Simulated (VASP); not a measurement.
# Which magnetic order does MnS (Browneite) take?, part 2 of 3

Aim: compare collinear orders of MnS (Browneite). The start is a cell from a database of measured crystal structures.

VASP 6.6.1, plane waves and PAW; the level of theory is named at each step.

So far. Step 2 (Magnetic order, 2 atoms, start order ferro): The largest moment at the end is 4.57 μB, and the moments of the cell sum to 5.00 μB.

### 3. Magnetic order, 4 atoms, start order antiferro q=(0,0,1/2)

This step: PBE, DFT+U (Mn d 4 eV), spin-polarised, from moments of both signs; plane waves and PAW (Mn_pv, S) (VASP 6.6.1).

System of this step: MnS (Browneite). The structure is cubic, space group F-43m (No. 216). The conventional cell has a = 5.600 Å, b = 5.600 Å, c = 5.600 Å, α = 90.00°, β = 90.00°, γ = 90.00°. Nearest to Mn lie 4 S at 2.42 Å. Nearest to S lie 4 Mn at 2.42 Å. Farther neighbours and most contacts between anions are not listed.

Contents of INCAR:

```
SYSTEM = MnS
PREC = Accurate
ENCUT = 350
EDIFF = 1E-06
NELM = 150
ISMEAR = -1
SIGMA = 0.02
LREAL = .FALSE.
ALGO = Normal
GGA = PE
NBANDS = 27
ISPIN = 2
MAGMOM = 4.5 -4.5 0 0
LDAU = .TRUE.
LDAUTYPE = 2
LDAUL = 2 -1
LDAUU = 4 0
LDAUJ = 0 0
LDAUPRINT = 1
LASPH = .TRUE.
LMAXMIX = 4
LORBIT = 11
LWAVE = .FALSE.
LCHARG = .TRUE.
KPAR = 4
AMIX = 0.2
BMIX = 1E-04
AMIX_MAG = 0.8
BMIX_MAG = 1E-04
```

Contents of POSCAR:

```
MnS
1.0
    0.0000000000      2.8000000000      2.8000000000
    2.8000000000      0.0000000000      2.8000000000
    5.6000000000      5.6000000000      0.0000000000
Mn S
2 2
Direct
    0.0000000000      0.0000000000      0.0000000000
    0.0000000000      0.0000000000      0.5000000000
    0.2500000000      0.2500000000      0.1250000000
    0.2500000000      0.2500000000      0.6250000000
```

Contents of KPOINTS:

```
Automatic mesh
0
Gamma
10 10 5
0 0 0
```

The projector-augmented-wave data sets are Mn_pv and S (PBE family, release 64).

Launch:

```sh
$ mpirun -np 4 vasp_std
```

What it wrote:

```text
[banner, memory and clock lines left out]
running    4 mpi-ranks, on    1 nodes
 distrk:  each k-point on    1 cores,    4 groups
 distr:  one band on    1 cores,    1 groups

 POSCAR found type information on POSCAR MnS
 POSCAR found :  2 types and       4 ions
 LDA part: xc-table for (Slater+PW92), standard interpolation
|                                                                             |
|           W    W    AA    RRRRR   N    N  II  N    N   GGGG   !!!           |
|           W    W   A  A   R    R  NN   N  II  NN   N  G    G  !!!           |
|           W    W  A    A  R    R  N N  N  II  N N  N  G       !!!           |
|           W WW W  AAAAAA  RRRRR   N  N N  II  N  N N  G  GGG   !            |
|           WW  WW  A    A  R   R   N   NN  II  N   NN  G    G                |
|           W    W  A    A  R    R  N    N  II  N    N   GGGG   !!!           |
|                                                                             |
|     Your reciprocal lattice and k-lattice belong to different lattice       |
|     classes:                                                                |
|                                                                             |
|        The reciprocal lattice is rhombohedral (trigonal),                   |
|        whereas your k-lattice is body-centered cubic.                       |
|                                                                             |
|     Results are often still useful ...                                      |
|                                                                             |

 POSCAR, INCAR and KPOINTS ok, starting setup
 FFT: planning ... GRIDC
 FFT: planning ... GRID_SOFT
 FFT: planning ... GRID
 WAVECAR not read
 entering main loop
       N       E                     dE             d eps       ncg     rms          rms(c)
DAV:   1     0.299799923772E+03    0.29980E+03   -0.17573E+04  7256   0.109E+03
DAV:   2    -0.263826618163E+01   -0.30244E+03   -0.29261E+03  6463   0.339E+02
DAV:   3    -0.250876758567E+02   -0.22449E+02   -0.22237E+02  7338   0.975E+01
DAV:   4    -0.256300668636E+02   -0.54239E+00   -0.54136E+00  7369   0.156E+01
DAV:   5    -0.256400362994E+02   -0.99694E-02   -0.99677E-02  7705   0.235E+00    0.144E+01
DAV:   6    -0.260636158403E+02   -0.42358E+00   -0.67451E+00  7157   0.250E+01    0.137E+01
DAV:   7    -0.260198568455E+02    0.43759E-01   -0.25204E+00  8418   0.145E+01    0.121E+01
DAV:   8    -0.260072278082E+02    0.12629E-01   -0.64138E-01  6696   0.492E+00    0.742E+00
DAV:   9    -0.260040261431E+02    0.32017E-02   -0.28682E-02  7907   0.240E+00    0.462E+00
DAV:  10    -0.260055279300E+02   -0.15018E-02   -0.34694E-02  6845   0.155E+00    0.775E-01
DAV:  11    -0.260042087789E+02    0.13192E-02   -0.53332E-03  8417   0.680E-01    0.264E-01
DAV:  12    -0.260042280855E+02   -0.19307E-04   -0.28426E-03  6834   0.540E-01    0.236E-01
DAV:  13    -0.260042757747E+02   -0.47689E-04   -0.20245E-04  7770   0.145E-01    0.180E-01
DAV:  14    -0.260043097877E+02   -0.34013E-04   -0.12958E-04  7140   0.161E-01    0.362E-02
DAV:  15    -0.260043142676E+02   -0.44799E-05   -0.46695E-05  7798   0.479E-02    0.171E-02
DAV:  16    -0.260043131895E+02    0.10780E-05   -0.55987E-06  7685   0.201E-02    0.737E-03
DAV:  17    -0.260043133568E+02   -0.16726E-06   -0.60245E-07  3528   0.441E-03
   1 F= -.26004313E+02 E0= -.26004313E+02  d E =-.650759E-14  mag=    -0.0000
```

It took 60 s on 4 MPI ranks of AMD EPYC 7R43, shared host; peak memory 0.86 GiB; 4 min of CPU time.

From OUTCAR (step 3):

```text
  LATTYP: Found a trigonal (rhomboedric) cell.
 ALAT       =     6.8585712798
 COS(alpha) =     0.8333333333

 Subroutine GETGRP returns: Found  6 space group operations
 (whereof  6 operations were pure point group operations)

The static configuration has the point symmetry C_3v.

 Found     58 irreducible k-points:

   k-points           NKPTS =     58   k-points in BZ     NKDIM =     58   number of bands    NBANDS=     27

   dimension x,y,z NGX =    24 NGY =   24 NGZ =   48
   dimension x,y,z NGXF=    48 NGYF=   48 NGZF=   96

   ENCUT  =  350.0 eV  25.72 Ry    5.07 a.u.   6.04  6.04 12.08*2*pi/ulx,y,z

   NELECT =      38.0000    total number of electrons

atom =   1  type =  1  l = 2

 onsite density matrix

spin component  1

  0.9346  0.0015  0.0004  0.0015  0.0000
  0.0015  0.9346  0.0002 -0.0015 -0.0004
  0.0004  0.0002  0.9312  0.0002 -0.0000
  0.0015 -0.0015  0.0002  0.9346  0.0004
  0.0000 -0.0004 -0.0000  0.0004  0.9312

spin component  2

  0.0662 -0.0028 -0.0009 -0.0028  0.0000
 -0.0028  0.0662 -0.0005  0.0028  0.0008
 -0.0009 -0.0005  0.0200 -0.0005  0.0000
 -0.0028  0.0028 -0.0005  0.0662 -0.0008
  0.0000  0.0008  0.0000 -0.0008  0.0200

 occupancies and eigenvectors

  o =  0.0200  v =  0.0000  0.0000  0.0000  0.0000  0.0000 -0.0110 -0.0207 -0.5313  0.0097  0.8468      0.0000  0.0000  0.0000  0.0000  0.0000  0.0000  0.0000  0.0000  0.0000  0.0000
  o =  0.0200  v =  0.0000  0.0000  0.0000  0.0000  0.0000 -0.0176  0.0008 -0.8468 -0.0183 -0.5313      0.0000  0.0000  0.0000  0.0000  0.0000  0.0000  0.0000  0.0000  0.0000  0.0000
  o =  0.0635  v =  0.0000  0.0000  0.0000  0.0000  0.0000  0.7603  0.1230 -0.0236  0.6373 -0.0092      0.0000  0.0000  0.0000  0.0000  0.0000  0.0000  0.0000  0.0000  0.0000  0.0000
  o =  0.0635  v =  0.0000  0.0000  0.0000  0.0000  0.0000 -0.2969 -0.8069  0.0092  0.5100 -0.0236      0.0000  0.0000  0.0000  0.0000  0.0000  0.0000  0.0000  0.0000  0.0000  0.0000
  o =  0.0718  v =  0.0000  0.0000  0.0000  0.0000  0.0000 -0.5774  0.5774 -0.0000  0.5774  0.0000      0.0000  0.0000  0.0000  0.0000  0.0000  0.0000  0.0000  0.0000  0.0000  0.0000
  o =  0.9312  v = -0.0864 -0.0425  0.9944 -0.0438  0.0086  0.0000  0.0000  0.0000  0.0000  0.0000      0.0000  0.0000  0.0000  0.0000  0.0000  0.0000  0.0000  0.0000  0.0000  0.0000
  o =  0.9312  v =  0.0007  0.0752 -0.0086 -0.0744  0.9944  0.0000  0.0000  0.0000  0.0000  0.0000      0.0000  0.0000  0.0000  0.0000  0.0000  0.0000  0.0000  0.0000  0.0000  0.0000
  o =  0.9315  v =  0.5774 -0.5774  0.0000 -0.5774  0.0000  0.0000  0.0000  0.0000  0.0000  0.0000      0.0000  0.0000  0.0000  0.0000  0.0000  0.0000  0.0000  0.0000  0.0000  0.0000
  o =  0.9362  v =  0.8099  0.4545  0.1055  0.3554 -0.0075  0.0000  0.0000  0.0000  0.0000  0.0000      0.0000  0.0000  0.0000  0.0000  0.0000  0.0000  0.0000  0.0000  0.0000  0.0000
  o =  0.9362  v = -0.0572  0.6728 -0.0075 -0.7300 -0.1055  0.0000  0.0000  0.0000  0.0000  0.0000      0.0000  0.0000  0.0000  0.0000  0.0000  0.0000  0.0000  0.0000  0.0000  0.0000

atom =   2  type =  1  l = 2

 onsite density matrix

spin component  1

  0.0662 -0.0028 -0.0009 -0.0028 -0.0000
 -0.0028  0.0662 -0.0005  0.0028  0.0008
 -0.0009 -0.0005  0.0200 -0.0005  0.0000
 -0.0028  0.0028 -0.0005  0.0662 -0.0008
 -0.0000  0.0008  0.0000 -0.0008  0.0200

spin component  2

  0.9346  0.0015  0.0004  0.0015  0.0000
  0.0015  0.9346  0.0002 -0.0015 -0.0004
  0.0004  0.0002  0.9312  0.0002  0.0000
  0.0015 -0.0015  0.0002  0.9346  0.0004
  0.0000 -0.0004  0.0000  0.0004  0.9312

 occupancies and eigenvectors

  o =  0.0200  v = -0.0011 -0.0185 -0.0524  0.0174  0.9983  0.0000  0.0000  0.0000  0.0000  0.0000      0.0000  0.0000  0.0000  0.0000  0.0000  0.0000  0.0000  0.0000  0.0000  0.0000
  o =  0.0200  v =  0.0207  0.0094  0.9983  0.0113  0.0524  0.0000  0.0000  0.0000  0.0000  0.0000      0.0000  0.0000  0.0000  0.0000  0.0000  0.0000  0.0000  0.0000  0.0000  0.0000
  o =  0.0635  v = -0.7726 -0.1581  0.0240 -0.6144  0.0082  0.0000  0.0000  0.0000  0.0000  0.0000      0.0000  0.0000  0.0000  0.0000  0.0000  0.0000  0.0000  0.0000  0.0000  0.0000
  o =  0.0635  v = -0.2634 -0.8008  0.0082  0.5373 -0.0240  0.0000  0.0000  0.0000  0.0000  0.0000      0.0000  0.0000  0.0000  0.0000  0.0000  0.0000  0.0000  0.0000  0.0000  0.0000
  o =  0.0718  v = -0.5774  0.5774 -0.0000  0.5774  0.0000  0.0000  0.0000  0.0000  0.0000  0.0000      0.0000  0.0000  0.0000  0.0000  0.0000  0.0000  0.0000  0.0000  0.0000  0.0000
  o =  0.9312  v =  0.0000  0.0000  0.0000  0.0000  0.0000 -0.0862 -0.0483  0.9920 -0.0379 -0.0689      0.0000  0.0000  0.0000  0.0000  0.0000  0.0000  0.0000  0.0000  0.0000  0.0000
  o =  0.9312  v =  0.0000  0.0000  0.0000  0.0000  0.0000 -0.0060  0.0716  0.0689 -0.0776  0.9920      0.0000  0.0000  0.0000  0.0000  0.0000  0.0000  0.0000  0.0000  0.0000  0.0000
  o =  0.9315  v =  0.0000  0.0000  0.0000  0.0000  0.0000  0.5774 -0.5774 -0.0000 -0.5774  0.0000      0.0000  0.0000  0.0000  0.0000  0.0000  0.0000  0.0000  0.0000  0.0000  0.0000
  o =  0.9362  v =  0.0000  0.0000  0.0000  0.0000  0.0000  0.0963  0.7463  0.0125 -0.6500 -0.1050      0.0000  0.0000  0.0000  0.0000  0.0000  0.0000  0.0000  0.0000  0.0000  0.0000
  o =  0.9362  v =  0.0000  0.0000  0.0000  0.0000  0.0000  0.8062  0.3197  0.1050  0.4865  0.0125      0.0000  0.0000  0.0000  0.0000  0.0000  0.0000  0.0000  0.0000  0.0000  0.0000

 E-fermi :   4.2320

 spin component 1
 k-point     1 :       0.0000    0.0000    0.0000
  band No.  band energies     occupation
    ...
     15       1.7162      1.00000
     16       1.7162      1.00000
     17       2.9508      1.00000
     18       3.6564      1.00000
     19       3.6564      1.00000
     20       5.9304      0.00000
     21       7.0726      0.00000
     22       7.0726      0.00000
     23       7.5888      0.00000
     24       8.4322      0.00000
    ...

 k-point     2 :       0.1000    0.0000    0.0000
  band No.  band energies     occupation
    ...
     15       1.5215      1.00000
     16       1.6947      1.00000
     17       2.8286      1.00000
     18       3.2620      1.00000
     19       3.5436      1.00000
     20       6.3881      0.00000
     21       6.9951      0.00000
     22       7.0657      0.00000
     23       7.6069      0.00000
     24       8.3401      0.00000
    ...

 k-point     3 :       0.2000    0.0000    0.0000
  band No.  band energies     occupation
    ...
     15       1.0868      1.00000
     16       1.6313      1.00000
     17       2.2125      1.00000
     18       2.8985      1.00000
     19       3.2695      1.00000
     20       6.7067      0.00000
     21       7.0645      0.00000
     22       7.2366      0.00000
     23       7.4087      0.00000
     24       8.1087      0.00000
    ...

 k-point     4 :       0.3000    0.0000    0.0000
  band No.  band energies     occupation
    ...
     15       0.5916      1.00000
     16       1.5329      1.00000
     17       1.5752      1.00000
     18       2.7042      1.00000
     19       2.9647      1.00000
     20       6.3889      0.00000
     21       7.0341      0.00000
     22       7.1102      0.00000
     23       7.6550      0.00000
     24       7.9583      0.00000
    ...

  Total        1.8871768      1.8871768      1.8871768     -0.3475649      0.3475649      0.3475649
  in kB       34.4341282     34.4341282     34.4341282     -6.3417981      6.3417981      6.3417981
  external PRESSURE =      34.4341282 kB  Pullay stress =       0.0000000 kB

  energy-cutoff  :      350.00
  volume of cell :       87.81
      direct lattice vectors                 reciprocal lattice vectors
     0.000000000  2.800000000  2.800000000    -0.178571429  0.178571429  0.178571429
     2.800000000  0.000000000  2.800000000     0.178571429 -0.178571429  0.178571429
     5.600000000  5.600000000  0.000000000     0.089285714  0.089285714 -0.089285714

 POSITION                                       TOTAL-FORCE (eV/Angst)
 -----------------------------------------------------------------------------------
      0.00000      0.00000      0.00000        -0.069236     -0.069236      0.069236
      2.80000      2.80000      0.00000        -0.069236     -0.069236      0.069236
      1.40000      1.40000      1.40000         0.069236      0.069236     -0.069236
      4.20000      4.20000      1.40000         0.069236      0.069236     -0.069236
 -----------------------------------------------------------------------------------
    total drift:                                0.000070      0.000070     -0.000080

  FREE ENERGIE OF THE ION-ELECTRON SYSTEM (eV)
  ---------------------------------------------------
  free  energy   TOTEN  =       -26.0043133568 eV

  energy  without entropy=      -26.0043133568  energy(sigma->0) =      -26.00431336

 total charge
# of ion       s       p       d       tot
------------------------------------------
    1        0.263   6.214   4.886  11.364
    2        0.263   6.214   4.886  11.364
    3        1.312   2.483   0.000   3.794
    4        1.312   2.483   0.000   3.794
--------------------------------------------------
tot          3.150  17.393   9.773  30.316

 magnetization (x)
# of ion       s       p       d       tot
------------------------------------------
    1        0.037   0.049   4.418   4.504
    2       -0.037  -0.049  -4.418  -4.504
    3        0.003   0.008   0.000   0.011
    4       -0.003  -0.008   0.000  -0.011
--------------------------------------------------
tot          0.000   0.000   0.000   0.000

[... 6 further parts left out ...]
```

The magnetic state follows from one typed start and may not be the lowest.

Numbers from this step:

| Item | Value |
| --- | --- |
| electronic cycles | 17 |
| electrons | 38 |
| free energy (TOTEN) | -26.00 eV |
| Fermi energy | 4.232 eV |
| gap on the k-mesh | 2.274 eV |
| least direct gap on the k-mesh | 2.274 eV |

Spin moment in the PAW sphere by atom:

```tsv
atom	spin moment in the PAW sphere (μB)
Mn1	4.50
Mn2	-4.50
S3	0.01
S4	-0.01
```

Force by atom:

```tsv
atom	x (eV/Å)	y (eV/Å)	z (eV/Å)	size
Mn1	-0.069	-0.069	0.069	0.120
Mn2	-0.069	-0.069	0.069	0.120
S3	0.069	0.069	-0.069	0.120
S4	0.069	0.069	-0.069	0.120
```

Spin density in the ac plane at fractional y = 0.000, with atoms of Mn within 0.2 Å of it.

Values in e/Å³, 24 rows by 14 columns, each cell a mean:
```
 5.3  4.6  2.0  0.5  0.1  0.0  0.0  0.0  0.0  0.0  0.1  0.2  0.9  2.9
 1.8  2.2  1.3  0.5  0.2  0.1  0.0  0.0  0.0  0.0  0.0  0.1  0.2  0.7
 0.3  0.4  0.4  0.2  0.1  0.1  0.0  0.0  0.0  0.0  0.0  0.0  0.1  0.1
 0.0  0.1  0.1  0.1  0.0  0.0  0.0  0.0  0.0  0.0  0.0  0.0  0.0  0.0
 0.0  0.0  0.0  0.0  0.0  0.0  0.0  0.0  0.0  0.0  0.0  0.0  0.0  0.0
 0.0  0.0  0.0  0.0  0.0  0.0  0.0  0.0  0.0  0.0  0.0  0.0  0.0  0.0
 0.0  0.0  0.0  0.0  0.0  0.0  0.0  0.0  0.0  0.0  0.0  0.0  0.0  0.0
 0.0  0.0  0.0  0.0  0.0  0.0  0.0  0.0  0.0  0.0 -0.1 -0.1 -0.1 -0.1
-0.1  0.0  0.0  0.0  0.0  0.0  0.0  0.0  0.0  0.0 -0.1 -0.2 -0.2 -0.2
-0.7 -0.3 -0.1  0.0  0.0  0.0  0.0  0.0  0.0 -0.1 -0.2 -0.5 -1.1 -1.3
-3.3 -1.5 -0.3 -0.1  0.0  0.0  0.0  0.0  0.0  0.0 -0.2 -0.8 -2.6 -4.0
-6.5 -4.0 -1.2 -0.2 -0.1  0.0  0.0  0.0  0.0  0.0 -0.1 -0.6 -2.6 -5.6
-5.3 -4.6 -2.0 -0.5 -0.1  0.0  0.0  0.0  0.0  0.0 -0.1 -0.2 -0.9 -2.9
-1.8 -2.2 -1.3 -0.5 -0.2 -0.1  0.0  0.0  0.0  0.0  0.0 -0.1 -0.2 -0.7
-0.3 -0.4 -0.4 -0.2 -0.1 -0.1  0.0  0.0  0.0  0.0  0.0  0.0 -0.1 -0.1
 0.0 -0.1 -0.1 -0.1  0.0  0.0  0.0  0.0  0.0  0.0  0.0  0.0  0.0  0.0
 0.0  0.0  0.0  0.0  0.0  0.0  0.0  0.0  0.0  0.0  0.0  0.0  0.0  0.0
 0.0  0.0  0.0  0.0  0.0  0.0  0.0  0.0  0.0  0.0  0.0  0.0  0.0  0.0
 0.0  0.0  0.0  0.0  0.0  0.0  0.0  0.0  0.0  0.0  0.0  0.0  0.0  0.0
 0.0  0.0  0.0  0.0  0.0  0.0  0.0  0.0  0.0  0.0  0.1  0.1  0.1  0.1
 0.1  0.0  0.0  0.0  0.0  0.0  0.0  0.0  0.0  0.0  0.1  0.2  0.2  0.2
 0.7  0.3  0.1  0.0  0.0  0.0  0.0  0.0  0.0  0.1  0.2  0.5  1.1  1.3
 3.3  1.5  0.3  0.1  0.0  0.0  0.0  0.0  0.0  0.0  0.2  0.8  2.6  4.0
 6.5  4.0  1.2  0.2  0.1  0.0  0.0  0.0  0.0  0.0  0.1  0.6  2.6  5.6
```
Columns run along a (4.0 Å), rows up along c (7.9 Å). Atoms in or near the plane, at fractional coordinates: Mn at (0.00, 0.00), Mn at (0.00, 0.50).

(Part 2 of 3 ends here.)

[Lines on the potential files, build, host, timing and source positions are cut from VASP's logs without a mark.]

[Logs are printed without paths, hosts, clocks, repeated set-up lines and the standing remarks that a program may print on its own settings, such as how far it seeks lower states.]

[Hosts, paths, dates, database ids (printed as entryN), source tags and the programs' standing remarks are cut or masked in the printed files.]

[Runs that stopped without an error message from VASP are left out.]

[In band tables of VASP the shares of atoms and orbitals are scaled to a sum of 1 inside the atoms' spheres.]
